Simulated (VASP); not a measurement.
# Which magnetic order does YCrO4 take?, part 2 of 3

Wanted: the lowest of several collinear orders of YCrO4. The start is a cell from a database of measured crystal structures.

VASP 6.6.1, plane waves and PAW; the level of theory is named at each step.

Still holding for the runs below: The magnetic state follows from one typed start and may not be the lowest.

So far: Set-up; Magnetic order, 12 atoms, start order ferro.

### Step 2. Magnetic order, 12 atoms, start order ferro (continued)

Level of this step: PBE, DFT+U (Cr d 3.5 eV), spin-polarised, from parallel moments; plane waves and PAW (Y_sv, Cr_pv, O) (VASP).

Spin density in the ac plane of the conventional cell at fractional y = 0.000, with atoms of Y and Cr and O within 0.2 Å of it.

Ten even steps from '_' (0.0 e/Å³) to '@' (1.3 e/Å³), each cell a mean:
```
________________________________________
________________________________________
________________________________________
________________________________________
________________________________________
..______________________________________
**..__________________________________--
@@::________________________________..**
@@==..______________________________::##
@@..__________________________________++
--..______________--==..______________::
__________________++@@::________________
________________::##@@==..______________
__________________**@@::________________
__________________--++..________________
________________________________________
________________________________________
```
Columns run along a (7.1 Å), rows up along c (6.3 Å), edges of the conventional cell, whose origin can differ from the input's. Atoms in or near the plane, at fractional coordinates: Y at (0.00, 0.00), Y at (0.50, 0.75), Cr at (0.00, 0.50), Cr at (0.50, 0.25), O at (0.32, 0.08), O at (0.68, 0.08), O at (0.82, 0.67), O at (0.18, 0.67).

Valence density in the ac plane of the conventional cell at fractional y = 0.000, with atoms of Y and Cr and O within 0.2 Å of it. It is the smooth field of the valence electrons, not physical close to the nuclei.

Values in units of 1e0 e/Å³, 9 rows by 16 columns, each cell a mean:
```
3.2 1.7 0.4 0.2 0.4 0.6 0.4 0.4 0.4 0.4 0.5 0.5 0.2 0.2 1.1 2.7
0.5 0.4 0.5 0.5 0.3 0.2 1.1 2.7 3.1 1.7 0.4 0.2 0.4 0.6 0.4 0.4
0.3 1.1 4.3 4.9 1.5 0.4 1.4 3.3 3.8 2.1 0.5 0.8 3.6 5.3 2.1 0.4
3.8 1.9 3.2 3.5 1.1 0.2 0.3 0.7 0.9 0.4 0.2 0.6 2.5 3.8 2.0 3.0
9.8 3.6 0.5 0.3 0.1 0.1 0.1 0.2 0.2 0.1 0.1 0.1 0.2 0.3 1.7 7.8
2.0 0.6 0.1 0.0 0.0 0.1 0.3 1.5 2.0 0.6 0.1 0.0 0.0 0.1 0.3 1.5
0.2 0.1 0.1 0.1 0.2 0.3 1.6 7.7 9.7 3.5 0.5 0.2 0.1 0.1 0.1 0.2
0.8 0.4 0.2 0.6 2.5 3.7 2.0 3.1 4.0 2.0 3.1 3.4 1.1 0.2 0.3 0.7
3.8 2.1 0.5 0.8 3.7 5.4 2.1 0.5 0.3 1.1 4.4 5.0 1.6 0.4 1.3 3.3
```
Columns run along a (7.1 Å), rows up along c (6.3 Å), edges of the conventional cell, whose origin can differ from the input's. Atoms in or near the plane, at fractional coordinates: Y at (0.00, 0.00), Y at (0.50, 0.75), Cr at (0.00, 0.50), Cr at (0.50, 0.25), O at (0.32, 0.08), O at (0.68, 0.08), O at (0.82, 0.67), O at (0.18, 0.67).

The largest moment at the end is 0.98 μB, and the moments of the cell sum to 2.00 μB.

### Step 3. Magnetic order, 12 atoms, start order antiferro

This step: PBE, DFT+U (Cr d 3.5 eV), spin-polarised, from moments of both signs; plane waves and PAW (Y_sv, Cr_pv, O) (VASP 6.6.1).

The input, INCAR:

```
SYSTEM = YCrO4
PREC = Normal
ENCUT = 480
EDIFF = 1E-06
NELM = 150
ISMEAR = -1
SIGMA = 0.1
LREAL = .FALSE.
ALGO = Normal
GGA = PE
NBANDS = 58
ISPIN = 2
MAGMOM = 0 0 3 -3 0 0 0 0 0 0 0 0
LDAU = .TRUE.
LDAUTYPE = 2
LDAUL = -1 2 -1
LDAUU = 0 3.5 0
LDAUJ = 0 0 0
LDAUPRINT = 1
LASPH = .TRUE.
LMAXMIX = 4
LORBIT = 11
LWAVE = .FALSE.
LCHARG = .TRUE.
KPAR = 4
AMIX = 0.2
BMIX = 1E-04
AMIX_MAG = 0.8
BMIX_MAG = 1E-04
```

The input, POSCAR:

```
YCrO4
1.0
   -3.5560000000      3.5560000000      3.1255000000
    3.5560000000     -3.5560000000      3.1255000000
    3.5560000000      3.5560000000     -3.1255000000
Y Cr O
2 2 8
Direct
    0.0000000000      0.0000000000      0.0000000000
    0.7500000000      0.2500000000      0.5000000000
    0.5000000000      0.5000000000      0.0000000000
    0.2500000000      0.7500000000      0.5000000000
    0.5140000000      0.3320000000      0.1820000000
    0.0820000000      0.4000000000      0.3180000000
    0.1500000000      0.3320000000      0.8180000000
    0.0820000000      0.7640000000      0.6820000000
    0.2360000000      0.9180000000      0.3180000000
    0.6680000000      0.4860000000      0.8180000000
    0.6000000000      0.9180000000      0.6820000000
    0.6680000000      0.8500000000      0.1820000000
```

The input, KPOINTS:

```
Automatic mesh
0
Gamma
6 6 6
0 0 0
```

PAW data sets: Y_sv, Cr_pv and O (PBE family, release 64).

Run with:

```console
$ mpirun -np 4 vasp_std
```

The program printed:

```text
[... set-up lines as in an earlier step ...]
 entering main loop
       N       E                     dE             d eps       ncg     rms          rms(c)
DAV:   1     0.977979252167E+03    0.97798E+03   -0.49248E+04  6968   0.159E+03
DAV:   2    -0.132331846206E+02   -0.99121E+03   -0.94302E+03  7928   0.451E+02
DAV:   3    -0.118785350706E+03   -0.10555E+03   -0.10453E+03  8608   0.151E+02
DAV:   4    -0.122338726885E+03   -0.35534E+01   -0.35387E+01 10000   0.262E+01
DAV:   5    -0.122475750019E+03   -0.13702E+00   -0.13692E+00 10440   0.435E+00    0.795E+01
DAV:   6    -0.954129527390E+02    0.27063E+02   -0.67087E+01  9598   0.616E+01    0.420E+01
DAV:   7    -0.954448650956E+02   -0.31912E-01   -0.21797E+01  7942   0.209E+01    0.420E+01
DAV:   8    -0.954165396200E+02    0.28325E-01   -0.35513E+00 10808   0.909E+00    0.326E+01
DAV:   9    -0.961138952618E+02   -0.69736E+00   -0.24803E+00 10118   0.144E+01    0.116E+01
DAV:  10    -0.954623092683E+02    0.65159E+00   -0.17267E+00  9734   0.144E+01    0.319E+00
DAV:  11    -0.954399332432E+02    0.22376E-01   -0.18486E-01 10344   0.305E+00    0.359E+00
DAV:  12    -0.954395308107E+02    0.40243E-03   -0.11117E-02 10374   0.459E-01    0.441E+00
DAV:  13    -0.954397739610E+02   -0.24315E-03   -0.92625E-04 10408   0.151E-01    0.473E+00
DAV:  14    -0.954422054323E+02   -0.24315E-02   -0.33551E-03  9814   0.428E-01    0.289E+00
DAV:  15    -0.954405000289E+02    0.17054E-02   -0.84195E-03 10296   0.600E-01    0.487E-01
DAV:  16    -0.954406017724E+02   -0.10174E-03   -0.11137E-03  8352   0.197E-01    0.381E-01
DAV:  17    -0.954404631899E+02    0.13858E-03   -0.56274E-04  9056   0.223E-01    0.205E-01
DAV:  18    -0.954404979824E+02   -0.34792E-04   -0.17179E-04  9334   0.700E-02    0.982E-02
DAV:  19    -0.954405035926E+02   -0.56102E-05   -0.25735E-05  8424   0.291E-02    0.431E-02
DAV:  20    -0.954405043597E+02   -0.76715E-06   -0.62292E-06  8990   0.200E-02
   1 F= -.95440504E+02 E0= -.95435476E+02  d E =-.100564E-01  mag=    -0.0000
```

It took 72 s on 4 MPI ranks of Intel Xeon 6975P-C (Granite Rapids), shared host; peak memory 1.8 GiB.

Parts of OUTCAR (step 3):

```text
 Found     30 irreducible k-points:

   NELECT =      94.0000    total number of electrons

atom =   3  type =  2  l = 2

 onsite density matrix

spin component  1

  0.3542  0.0000  0.0000  0.0000 -0.0000
  0.0000  0.4729 -0.0000 -0.0000 -0.0000
  0.0000 -0.0000  0.9926  0.0000  0.0000
  0.0000 -0.0000  0.0000  0.4729 -0.0000
 -0.0000 -0.0000  0.0000 -0.0000  0.4728

spin component  2

  0.2752 -0.0000  0.0000  0.0000  0.0000
 -0.0000  0.4451  0.0000 -0.0000 -0.0000
  0.0000  0.0000  0.2169  0.0000  0.0000
  0.0000 -0.0000  0.0000  0.4451  0.0000
  0.0000 -0.0000  0.0000  0.0000  0.4235

 occupancies and eigenvectors

  o =  0.2169  v =  0.0000  0.0000  0.0000  0.0000  0.0000  0.0000 -0.0000 -1.0000  0.0000  0.0000      0.0000  0.0000  0.0000  0.0000  0.0000  0.0000  0.0000  0.0000  0.0000  0.0000
  o =  0.2752  v =  0.0000  0.0000  0.0000  0.0000  0.0000  1.0000  0.0000  0.0000  0.0000  0.0000      0.0000  0.0000  0.0000  0.0000  0.0000  0.0000  0.0000  0.0000  0.0000  0.0000
  o =  0.3542  v =  1.0000  0.0000  0.0000  0.0000  0.0000  0.0000  0.0000  0.0000  0.0000  0.0000      0.0000  0.0000  0.0000  0.0000  0.0000  0.0000  0.0000  0.0000  0.0000  0.0000
  o =  0.4235  v =  0.0000  0.0000  0.0000  0.0000  0.0000  0.0000 -0.0000 -0.0000  0.0000  1.0000      0.0000  0.0000  0.0000  0.0000  0.0000  0.0000  0.0000  0.0000  0.0000  0.0000
  o =  0.4451  v =  0.0000  0.0000  0.0000  0.0000  0.0000  0.0000  0.6271 -0.0000 -0.7789  0.0000      0.0000  0.0000  0.0000  0.0000  0.0000  0.0000  0.0000  0.0000  0.0000  0.0000
  o =  0.4451  v =  0.0000  0.0000  0.0000  0.0000  0.0000  0.0000  0.7789 -0.0000  0.6271 -0.0000      0.0000  0.0000  0.0000  0.0000  0.0000  0.0000  0.0000  0.0000  0.0000  0.0000
  o =  0.4728  v =  0.0000 -0.0000  0.0000  0.0000 -1.0000  0.0000  0.0000  0.0000  0.0000  0.0000      0.0000  0.0000  0.0000  0.0000  0.0000  0.0000  0.0000  0.0000  0.0000  0.0000
  o =  0.4729  v =  0.0000 -0.9965 -0.0000 -0.0841  0.0000  0.0000  0.0000  0.0000  0.0000  0.0000      0.0000  0.0000  0.0000  0.0000  0.0000  0.0000  0.0000  0.0000  0.0000  0.0000
  o =  0.4729  v =  0.0000  0.0841  0.0000 -0.9965 -0.0000  0.0000  0.0000  0.0000  0.0000  0.0000      0.0000  0.0000  0.0000  0.0000  0.0000  0.0000  0.0000  0.0000  0.0000  0.0000
  o =  0.9926  v =  0.0000  0.0000 -1.0000 -0.0000 -0.0000  0.0000  0.0000  0.0000  0.0000  0.0000      0.0000  0.0000  0.0000  0.0000  0.0000  0.0000  0.0000  0.0000  0.0000  0.0000

atom =   4  type =  2  l = 2

 onsite density matrix

spin component  1

  0.2752 -0.0000  0.0000  0.0000  0.0000
 -0.0000  0.4451 -0.0000 -0.0000 -0.0000
  0.0000 -0.0000  0.2169  0.0000 -0.0000
  0.0000 -0.0000  0.0000  0.4451  0.0000
  0.0000 -0.0000 -0.0000  0.0000  0.4235

spin component  2

  0.3542  0.0000  0.0000  0.0000  0.0000
  0.0000  0.4729  0.0000 -0.0000 -0.0000
  0.0000  0.0000  0.9926  0.0000 -0.0000
  0.0000 -0.0000  0.0000  0.4729 -0.0000
  0.0000 -0.0000 -0.0000 -0.0000  0.4728

 occupancies and eigenvectors

  o =  0.2169  v =  0.0000 -0.0000 -1.0000 -0.0000 -0.0000  0.0000  0.0000  0.0000  0.0000  0.0000      0.0000  0.0000  0.0000  0.0000  0.0000  0.0000  0.0000  0.0000  0.0000  0.0000
  o =  0.2752  v =  1.0000  0.0000  0.0000  0.0000  0.0000  0.0000  0.0000  0.0000  0.0000  0.0000      0.0000  0.0000  0.0000  0.0000  0.0000  0.0000  0.0000  0.0000  0.0000  0.0000
  o =  0.3542  v =  0.0000  0.0000  0.0000  0.0000  0.0000  1.0000  0.0000  0.0000  0.0000  0.0000      0.0000  0.0000  0.0000  0.0000  0.0000  0.0000  0.0000  0.0000  0.0000  0.0000
  o =  0.4235  v =  0.0000 -0.0000 -0.0000  0.0000  1.0000  0.0000  0.0000  0.0000  0.0000  0.0000      0.0000  0.0000  0.0000  0.0000  0.0000  0.0000  0.0000  0.0000  0.0000  0.0000
  o =  0.4451  v =  0.0000  0.7564 -0.0000 -0.6541  0.0000  0.0000  0.0000  0.0000  0.0000  0.0000      0.0000  0.0000  0.0000  0.0000  0.0000  0.0000  0.0000  0.0000  0.0000  0.0000
  o =  0.4451  v =  0.0000 -0.6541  0.0000 -0.7564  0.0000  0.0000  0.0000  0.0000  0.0000  0.0000      0.0000  0.0000  0.0000  0.0000  0.0000  0.0000  0.0000  0.0000  0.0000  0.0000
  o =  0.4728  v =  0.0000  0.0000  0.0000  0.0000  0.0000  0.0000 -0.0000  0.0000  0.0000  1.0000      0.0000  0.0000  0.0000  0.0000  0.0000  0.0000  0.0000  0.0000  0.0000  0.0000
  o =  0.4729  v =  0.0000  0.0000  0.0000  0.0000  0.0000  0.0000 -0.9554 -0.0000  0.2952 -0.0000      0.0000  0.0000  0.0000  0.0000  0.0000  0.0000  0.0000  0.0000  0.0000  0.0000
  o =  0.4729  v =  0.0000  0.0000  0.0000  0.0000  0.0000  0.0000 -0.2952  0.0000 -0.9554  0.0000      0.0000  0.0000  0.0000  0.0000  0.0000  0.0000  0.0000  0.0000  0.0000  0.0000
  o =  0.9926  v =  0.0000  0.0000  0.0000  0.0000  0.0000  0.0000 -0.0000  1.0000  0.0000 -0.0000      0.0000  0.0000  0.0000  0.0000  0.0000  0.0000  0.0000  0.0000  0.0000  0.0000

 E-fermi :   3.4886

 spin component 1
 k-point     1 :       0.0000    0.0000    0.0000
  band No.  band energies     occupation
    ...
     43       0.8377      1.00000
     44       0.9404      1.00000
     45       0.9405      1.00000
     46       1.2919      1.00000
     47       2.8017      0.99896
     48       3.6586      0.15451
     49       4.8619      0.00000
     50       4.9526      0.00000
     51       6.0639      0.00000
     52       6.1748      0.00000
    ...

 k-point     2 :       0.1667    0.0000   -0.0000
  band No.  band energies     occupation
    ...
     43       0.7751      1.00000
     44       1.0008      1.00000
     45       1.0435      1.00000
     46       1.2635      1.00000
     47       2.8577      0.99818
     48       3.8100      0.03867
     49       4.9588      0.00000
     50       4.9734      0.00000
     51       5.8901      0.00000
     52       6.1407      0.00000
    ...

 k-point     3 :       0.3333    0.0000    0.0000
  band No.  band energies     occupation
    ...
     43       0.6149      1.00000
     44       0.8044      1.00000
     45       1.0991      1.00000
     46       1.2133      1.00000
     47       2.9799      0.99387
     48       4.0954      0.00231
     49       4.9910      0.00000
     50       5.1361      0.00000
     51       5.6337      0.00000
     52       6.0282      0.00000
    ...

 k-point     4 :       0.5000    0.0000    0.0000
  band No.  band energies     occupation
    ...
     43       0.4817      1.00000
     44       0.5081      1.00000
     45       1.1266      1.00000
     46       1.1810      1.00000
     47       3.0449      0.98831
     48       4.2293      0.00061
     49       5.0232      0.00000
     50       5.1207      0.00000
     51       5.5689      0.00000
     52       6.0744      0.00000
    ...

  Total        7.8740184      7.8740184      9.0498511      0.0000000     -0.0000000      0.0000000
  in kB       79.8002050     79.8002050     91.7168261      0.0000000     -0.0000000      0.0000000
  external PRESSURE =      83.7724120 kB  Pullay stress =       0.0000000 kB

 POSITION                                       TOTAL-FORCE (eV/Angst)
 -----------------------------------------------------------------------------------
      0.00000      0.00000      0.00000        -0.000000     -0.000000     -0.000000
      0.00000      3.55600      1.56275        -0.000000     -0.000000     -0.000000
      0.00000      0.00000      3.12550        -0.000000     -0.000000     -0.000000
      3.55600      0.00000      1.56275        -0.000000     -0.000000     -0.000000
      0.00000      1.29438      2.07533        -0.000000      1.541733     -1.295341
      2.26162     -0.00000      0.51258        -1.541733     -0.000000     -1.295341
      3.55600      2.26162     -1.05017        -0.000000     -1.541733     -1.295341
      4.85038      0.00000      0.51258         1.541733     -0.000000     -1.295341
      3.55600     -1.29438      2.61292        -0.000000     -1.541733      1.295341
      2.26162      3.55600      1.05017        -1.541733      0.000000      1.295341
      3.55600      1.29438      2.61292        -0.000000      1.541733      1.295341
      1.29438      0.00000      4.17567         1.541733      0.000000      1.295341
 -----------------------------------------------------------------------------------
    total drift:                               -0.000000     -0.000000      0.000000

  FREE ENERGIE OF THE ION-ELECTRON SYSTEM (eV)
  ---------------------------------------------------
  free  energy   TOTEN  =       -95.4405043597 eV

  energy  without entropy=      -95.4304479177  energy(sigma->0) =      -95.43547614

 total charge
# of ion       s       p       d       f       tot
--------------------------------------------------
    1        2.148   6.396   0.864   0.125   9.533
    2        2.148   6.396   0.864   0.125   9.533
    3        0.547   6.681   4.508   0.000  11.736
    4        0.547   6.681   4.508   0.000  11.736
    5        1.581   3.476   0.000   0.000   5.057
    6        1.581   3.476   0.000   0.000   5.057
    7        1.581   3.476   0.000   0.000   5.057
    8        1.581   3.476   0.000   0.000   5.057
    9        1.581   3.476   0.000   0.000   5.057
   10        1.581   3.476   0.000   0.000   5.057
   11        1.581   3.476   0.000   0.000   5.057
   12        1.581   3.476   0.000   0.000   5.057
--------------------------------------------------
tot         18.039  53.961  10.743   0.250  82.993

 magnetization (x)
# of ion       s       p       d       f       tot
--------------------------------------------------
    1        0.003   0.002  -0.004  -0.000   0.001
    2       -0.003  -0.002   0.004   0.000  -0.001
    3        0.005   0.005   0.960   0.000   0.970
    4       -0.005  -0.005  -0.960   0.000  -0.970
    5       -0.001  -0.006   0.000   0.000  -0.007
    6        0.001   0.006   0.000   0.000   0.007
    7       -0.001  -0.006   0.000   0.000  -0.007
    8        0.001   0.006   0.000   0.000   0.007
    9        0.001   0.006   0.000   0.000   0.007
   10       -0.001  -0.006   0.000   0.000  -0.007
   11        0.001   0.006   0.000   0.000   0.007
   12       -0.001  -0.006   0.000   0.000  -0.007
--------------------------------------------------
tot          0.000   0.000   0.000   0.000   0.000

[... 9 parts as in an earlier step ...]

[... 4 further parts left out ...]
```

This step gave:

```
electronic cycles              : 20
free energy (TOTEN)            : -95.4405 eV
energy at zero smearing        : -95.4355 eV
Fermi energy                   : 3.489 eV
gap on the k-mesh              : 0.5804 eV
least direct gap on the k-mesh : 0.8569 eV
```

Spin moment in the PAW sphere by atom:

```csv
atom,spin moment in the PAW sphere (μB)
Y1,0.001
Y2,-0.001
Cr3,0.970
Cr4,-0.970
O5,-0.007
O6,0.007
O7,-0.007
O8,0.007
O9,0.007
O10,-0.007
O11,0.007
O12,-0.007
```

Force by atom:

```csv
atom,x (eV/Å),y (eV/Å),z (eV/Å),size
Y1,0.00,0.00,0.00,0.00
Y2,0.00,0.00,0.00,0.00
Cr3,0.00,0.00,0.00,0.00
Cr4,0.00,0.00,0.00,0.00
O5,0.00,1.54,-1.30,2.01
O6,-1.54,0.00,-1.30,2.01
O7,0.00,-1.54,-1.30,2.01
O8,1.54,0.00,-1.30,2.01
O9,0.00,-1.54,1.30,2.01
O10,-1.54,0.00,1.30,2.01
O11,0.00,1.54,1.30,2.01
O12,1.54,0.00,1.30,2.01
```

Spin density in the ac plane of the conventional cell at fractional y = 0.000, with atoms of Y and Cr and O within 0.2 Å of it.

Ten even steps from '_' (-1.3 e/Å³) to '@' (1.3 e/Å³), each cell a mean:
```
++++++++++++======++++======++++++++==++
++==++++++++======++++++====++++++++++++
++++++++++++++++++++++++++++++++++++++++
++++++++++====++++====++++++====++++++++
++++++++====++++++======++++====++++++++
++++====++++++++++++++++++++++++++==++++
%%++====++++++++++++++++++++++++++==++**
@@**++++++++++++++++++++++++++++==++++%%
@@**++++++++++++++++++++++++++++++++**%%
@@++++++++++++++==========++++++++++++##
**++++++++++++====--::======++++++++++**
++++++++++++======::__======++++++++++++
++++++++++++====--..__::====++++++++++++
++++++======++====::__--==++========++++
++++==========++==--::==++++========++++
++++============++======++==========++++
++++++++++++======++++++====++++++++++++
```
Columns run along a (7.1 Å), rows up along c (6.3 Å), edges of the conventional cell, whose origin can differ from the input's. Atoms in or near the plane, at fractional coordinates: Y at (0.00, 0.00), Y at (0.50, 0.75), Cr at (0.00, 0.50), Cr at (0.50, 0.25), O at (0.32, 0.08), O at (0.68, 0.08), O at (0.82, 0.67), O at (0.18, 0.67).

Valence density in the ac plane of the conventional cell at fractional y = 0.000, with atoms of Y and Cr and O within 0.2 Å of it. It is the smooth field of the valence electrons, not physical close to the nuclei.

Ten even steps from '_' (0 e/Å³) to '@' (11 e/Å³), each cell a mean:
```
--::________________________________..--
....__________________________________..
________________..::::..________________
______..________..----::..______..______
____..==--..____..----::..____::==--____
____::**++::____..::::..______--**==..__
::....----..__________________::--::..::
%%==..______________________________::**
@@++..______________________________::%%
++::________________________________..==
..________________....__________________
________________..++**--________________
________________::%%@@++..______________
____________......++##--......__________
..________::==--........::==--..________
::..______--**==..______::**++::____..::
--::..____::--::________..----..____..--
```
Columns run along a (7.1 Å), rows up along c (6.3 Å), edges of the conventional cell, whose origin can differ from the input's. Atoms in or near the plane, at fractional coordinates: Y at (0.00, 0.00), Y at (0.50, 0.75), Cr at (0.00, 0.50), Cr at (0.50, 0.25), O at (0.32, 0.08), O at (0.68, 0.08), O at (0.82, 0.67), O at (0.18, 0.67).

The largest moment at the end is 0.97 μB, and the moments of the cell sum to 0.00 μB.

(Part 2 of 3 ends here.)

[Lines on the potential files, build, host, timing and source positions are cut from VASP's logs without a mark.]

[Logs are printed without paths, hosts, clocks, repeated set-up lines and the standing remarks that a program may print on its own settings, such as how far it seeks lower states.]

[Hosts, paths, dates, database ids (printed as entryN), source tags and the programs' standing remarks are cut or masked in the printed files.]

[Runs that stopped without an error message from VASP are left out.]

[In band tables of VASP the shares of atoms and orbitals are scaled to a sum of 1 inside the atoms' spheres.]
